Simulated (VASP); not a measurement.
# K3Ba (R3m) in VASP: single point with PBEsol

Aim: the single point of K3Ba with PBEsol.

All numbers are computed with VASP 6.6.1; they aren't measurements. Logs are shortened: lines on timing, memory, paths and dates and some standing lists are left out, and cuts for length are marked.

## (1) The cell of the first run

Symmetry: R3m, No. 160, trigonal system. Conventional cell: a = 7.312 Å, b = 7.312 Å, c = 18.456 Å, α = 90.00°, β = 90.00°, γ = 120.00°. Within 5.9 Å of K (site symmetry 3m) lie 4 Ba at 4.48 to 4.65 Å and 10 K at 4.48 to 5.30 Å. K (site symmetry 3m) has 10 K at 4.45 to 5.30 Å and 4 Ba at 4.46 to 4.71 Å within 5.8 Å. K (site symmetry 3m) has 8 K at 4.45 to 4.64 Å and 6 Ba at 5.19 to 5.26 Å within 5.8 Å. Within 5.8 Å of Ba (site symmetry 3m) lie 14 K at 4.46 to 5.26 Å.

## (2) Single point, PBEsol (strained and its atoms moved)

The input, INCAR:

```
SYSTEM = K3Ba
PREC = Accurate ; ENCUT = 520
EDIFF = 1E-6 ; ISMEAR = 0
SIGMA = 0.1 ; LREAL = .FALSE.
LASPH = .TRUE. ; NELM = 100
ALGO = Normal ; ISIF = 2
LWAVE = .FALSE. ; LCHARG = .FALSE.
GGA = PS ; NBANDS = 26
```

The input, KPOINTS:

```
regular mesh
0
G
  6 6 6
  0 0 0
```

The input, POSCAR:

```
K3Ba
1.0
   -0.1048725800      5.2753529555      5.2753529555
    5.1704803755      0.0000000000      5.1704803755
    5.1704803755      5.1704803755      0.0000000000
K Ba
3 1
Direct
    0.2444467508      0.2518510831      0.2518510831
    0.7660375394      0.7446541535      0.7446541535
    0.4897684633      0.5034105122      0.5034105122
   -0.0002527535      0.0000842512      0.0000842512
```

Potentials or basis: VASP PAW PBE potentials, release 64 (K_sv, Ba_sv).

On the command line:

```console
> cat potpaw_PBE.64/K_sv/POTCAR potpaw_PBE.64/Ba_sv/POTCAR > POTCAR
> mpirun -np 1 vasp_std > vasp.out
```

OUTCAR:

```text
SYSTEM = K3Ba
   PREC = Accurate
   ENCUT = 520
   EDIFF = 1E-6
   ISMEAR = 0
   LREAL = .FALSE.
   LASPH = .TRUE.
   NELM = 100
   ISIF = 2
   GGA = PS

 ion  position               nearest neighbor table
   1  0.244  0.252  0.252-
   2  0.766  0.745  0.745-
   3  0.490  0.503  0.503-
   4  1.000  0.000  0.000-

  LATTYP: Found a trigonal (rhomboedric) cell.
 ALAT       =     7.4612127612
 COS(alpha) =     0.5197770188

  Lattice vectors:

 A1 = (  -5.2753529555,   5.2753529555,   0.1048725800)
 A2 = (  -5.2753529555,   0.1048725800,   5.2753529555)
 A3 = (  -0.1048725800,   5.2753529555,   5.2753529555)

Analysis of symmetry for initial positions (statically):
=====================================================================
 Subroutine PRICEL returns:
 Original cell was already a primitive cell.

 Routine SETGRP: Setting up the symmetry group for a
 trigonal (rhombohedral) supercell.

 Subroutine GETGRP returns: Found  6 space group operations
 (whereof  6 operations were pure point group operations)
 out of a pool of 12 trial point group operations.

The static configuration has the point symmetry C_3v.

Analysis of symmetry for dynamics (positions and initial velocities):
=====================================================================
 Subroutine PRICEL returns:
 Original cell was already a primitive cell.

 Routine SETGRP: Setting up the symmetry group for a
 trigonal (rhombohedral) supercell.

 Subroutine GETGRP returns: Found  6 space group operations
 (whereof  6 operations were pure point group operations)
 out of a pool of 12 trial point group operations.

The dynamic configuration has the point symmetry C_3v.

 Subroutine INISYM returns: Found  6 space group operations
 (whereof  6 operations are pure point group operations),
 and found     1 'primitive' translations

----------------------------------------------------------------------------------------

                                     Primitive cell

  volume of cell :     284.8648

  direct lattice vectors                    reciprocal lattice vectors
    -0.104872580  5.275352955  5.275352955    -0.093847556  0.093847556  0.093847556
     5.170480376  0.000000000  5.170480376     0.095751061 -0.095751061  0.097654566
     5.170480376  5.170480376  0.000000000     0.095751061  0.097654566 -0.095751061

[... 79 lines left out ...]
   ISTART =      0    job   : 0-new  1-cont  2-samecut
   ICHARG =      2    charge: 1-file 2-atom 10-const
   ISPIN  =      1    spin polarized calculation?
   LNONCOLLINEAR =      F non collinear calculations
   LSORBIT =      F    spin-orbit coupling
   LASPH  =      T    aspherical Exc in radial PAW
   ENCUT  =  520.0 eV  38.22 Ry    6.18 a.u.  13.87 13.60 13.60*2*pi/ulx,y,z
   NELM   =    100;   NELMIN=  2; NELMDL= -5     # of ELM steps
   EDIFF  = 0.1E-05   stopping-criterion for ELM
   LREAL  =      F    real-space projection
   EDIFFG = 0.1E-04   stopping-criterion for IOM
   NSW    =      0    number of steps for IOM
   IBRION =     -1    ionic relax: 0-MD 1-quasi-New 2-CG
   NFREE  =      0    steps in history (QN), initial steepest desc. (CG)
   ISIF   =      2    stress and relaxation
   ISYM   =      2    0-nonsym 1-usesym 2-fastsym
   POTIM  = 0.5000    time-step for ionic-motion
   TEBEG  =    0.0;   TEEND  =   0.0 temperature during run
   PSTRESS=    0.0 pullay stress
   NELECT =      37.0000    total number of electrons
   NUPDOWN=      -1.0000    fix difference up-down
   EMIN   =  10.00;   EMAX   =-10.00  energy-range for DOS
   EFERMI =   0.00;   METHOD = LEGACY
   ISMEAR =     0;   SIGMA  =   0.10  broadening in eV -4-tet -1-fermi 0-gaus
   EFERMI_NEDOS =   21; number of points for ismear=-14 and -15
   IALGO  =     38    algorithm
   IMIX   =      4    mixing-type and parameters
     AMIX     =   0.40;   BMIX     =  1.00
     AMIX_MAG =   1.60;   BMIX_MAG =  1.00
  volume/ion in A,a.u.               =      71.22       480.59
  Fermi-wavevector in a.u.,A,eV,Ry     =   0.829079  1.566732  9.352259  0.687372
  Thomas-Fermi vector in A             =   1.941564
   LORBIT       =      0    0 simple, 1 ext, 2 COOP (PROOUT), +10 PAW based schemes
   GGA     = PS    functional components
   LHFCALC =     F    Hartree Fock is set to
   AEXX    =    0.0000 exact exchange contribution
   IVDW    =     0    specifies the selected vdW correction
   LEPSILON=     F    determine dielectric tensor
   LRPA    =     F    only Hartree local field effects (RPA)
 non-spin polarized calculation
 Gauss-broadening in eV      SIGMA  =   0.10
  energy-cutoff  :      520.00
  volume of cell :      284.86
 maximum number of plane-waves:      7702
   NGX = 27   NGY = 27   NGZ = 27

 number of electron      36.9999999 magnetization

 Free energy of the ion-electron system (eV)
  ---------------------------------------------------
  ext. energy  EPLUGINS =         0.00000000
  ---------------------------------------------------
  free energy    TOTEN  =        -5.01310743 eV

  energy without entropy =       -4.99115137  energy(sigma->0) =       -5.00212940

 E-fermi :   0.1833     XC(G=0):  -6.1475

 val. band max:        0.1746016209   @ k =  -0.3333   0.3333   0.1667
 cond. band min:       0.1835044428   @ k =   0.3333   0.3333   0.0000
 fundamental gap:      0.0089028219
 Fermi energy:         0.1832971032

 k-point     1 :       0.0000    0.0000    0.0000
  band No.  band energies     occupation
      1     -31.4618      2.00000
      2     -31.4262      2.00000
      3     -31.4246      2.00000
      4     -29.7424      2.00000
      5     -15.0194      2.00000
      6     -15.0194      2.00000
[... 685 lines left out ...]
     25       1.6242      0.00000
     26       2.7413      0.00000

 [... further k-points ...]
[... 5 lines left out ...]
  --------------------------------------------------------------------------------------
  -------------------------------------------------------------------------------------
  Total       -0.3228960     -0.3228960     -0.3228960      0.1571774     -0.1571774      0.1571774
  in kB       -1.8160778     -1.8160778     -1.8160778      0.8840194     -0.8840194      0.8840194
  external PRESSURE =      -1.8160778 kB  Pullay stress =       0.0000000 kB

 VOLUME and BASIS-vectors are now :
 -----------------------------------------------------------------------------
  energy-cutoff  :      520.00
  volume of cell :      284.86
      direct lattice vectors                 reciprocal lattice vectors
    -0.104872580  5.275352955  5.275352955    -0.093847556  0.093847556  0.093847556
     5.170480376  0.000000000  5.170480376     0.095751061 -0.095751061  0.097654566
     5.170480376  5.170480376  0.000000000     0.095751061  0.097654566 -0.095751061

 POSITION                                       TOTAL-FORCE (eV/Angst)
 -----------------------------------------------------------------------------------
      2.57875      2.59173      2.59173        -0.012811      0.012811      0.012811
      7.62010      7.89134      7.89134         0.046043     -0.046043     -0.046043
      5.15439      5.18658      5.18658        -0.025277      0.025277      0.025277
     -0.10397      5.27446      5.27446        -0.007955      0.007955      0.007955
 -----------------------------------------------------------------------------------
    total drift:                               -0.000025      0.000027      0.000027

  FREE ENERGIE OF THE ION-ELECTRON SYSTEM (eV)
  ---------------------------------------------------
  free  energy   TOTEN  =        -5.0131074263 eV

  energy  without entropy=       -4.9911513705  energy(sigma->0) =       -5.00212940
```

OSZICAR:

```text
N       E                     dE             d eps       ncg     rms          rms(c)
DAV:   1     0.277900590081E+03    0.27790E+03   -0.14937E+04  1664   0.112E+03
DAV:   2     0.175360361045E+02   -0.26036E+03   -0.25643E+03  2248   0.302E+02
DAV:   3    -0.404520608339E+01   -0.21581E+02   -0.21323E+02  2640   0.675E+01
DAV:   4    -0.496384421224E+01   -0.91864E+00   -0.91539E+00  2250   0.137E+01
DAV:   5    -0.501558263601E+01   -0.51738E-01   -0.51725E-01  2444   0.247E+00    0.374E+00
DAV:   6    -0.501107354539E+01    0.45091E-02   -0.33708E-02  2172   0.111E+00    0.245E+00
DAV:   7    -0.501328043340E+01   -0.22069E-02   -0.39377E-02  2428   0.124E+00    0.240E-01
DAV:   8    -0.501308897958E+01    0.19145E-03   -0.66823E-03  2104   0.520E-01    0.114E-01
DAV:   9    -0.501308914418E+01   -0.16459E-06   -0.24487E-04  2558   0.711E-02    0.646E-02
DAV:  10    -0.501310254180E+01   -0.13398E-04   -0.67084E-05  2070   0.461E-02    0.209E-02
DAV:  11    -0.501310764384E+01   -0.51020E-05   -0.17466E-05  2308   0.276E-02    0.506E-03
DAV:  12    -0.501310742630E+01    0.21754E-06   -0.20124E-06  1504   0.942E-03
   1 F= -.50131074E+01 E0= -.50021294E+01  d E =-.219561E-01
```

stdout:

```text
POSCAR found type information on POSCAR K Ba
 POSCAR found :  2 types and       4 ions
 scaLAPACK will be used
 -----------------------------------------------------------------------------
|                                                                             |
|                                                                             |
|     You enforced a specific xc type in the INCAR file but a different       |
|     I HOPE YOU KNOW WHAT YOU ARE DOING!                                     |
|                                                                             |
 -----------------------------------------------------------------------------

 LDA part: xc-table for (Slater+PW92), standard interpolation
 POSCAR, INCAR and KPOINTS ok, starting setup
 FFT: planning ... GRIDC
 FFT: planning ... GRID_SOFT
 FFT: planning ... GRID
 WAVECAR not read
 entering main loop
```

Wall time 2.3 min (1 thread of Intel Xeon 6975P-C (Granite Rapids), shared host); peak memory 0.52 GiB.

What came out:

* Free energy: -5.0131 eV
* Pressure: -0.2 GPa
* Largest force: 0.080 eV/Å
* Band gap on the k mesh: zero (an odd number of electrons leaves a band half filled)

Forces in eV/Å, atoms in the order of the input:
```
K   -0.013  0.013  0.013
K    0.046 -0.046 -0.046
K   -0.025  0.025  0.025
Ba  -0.008  0.008  0.008
```

Levels at points of the mesh, in eV from the Fermi level:
```tsv
k point	band 14	band 15	band 16	band 17	band 18	band 19	band 20	band 21	band 22	band 23
(0.00, 0.00, 0.00)	-15.03	-15.02	-15.02	-2.34	0.46	0.51	0.51	0.64	0.64	1.47
(0.50, 0.00, 0.00)	-15.03	-15.02	-15.02	-1.39	-1.00	0.43	0.43	0.82	1.11	1.11
(0.00, 0.50, 0.00)	-15.02	-15.02	-15.01	-1.30	-0.96	0.38	0.46	0.74	1.10	1.12
(0.50, 0.50, 0.00)	-15.03	-15.01	-15.01	-0.96	-0.64	-0.17	0.03	0.70	0.81	1.14
```

Caveat: the cell differs from its parent crystal (strained and its atoms moved); the PAW data sets were made with another functional, which shifts forces and pressure a little; spin-orbit coupling is left out, which moves the levels of the heavy elements.
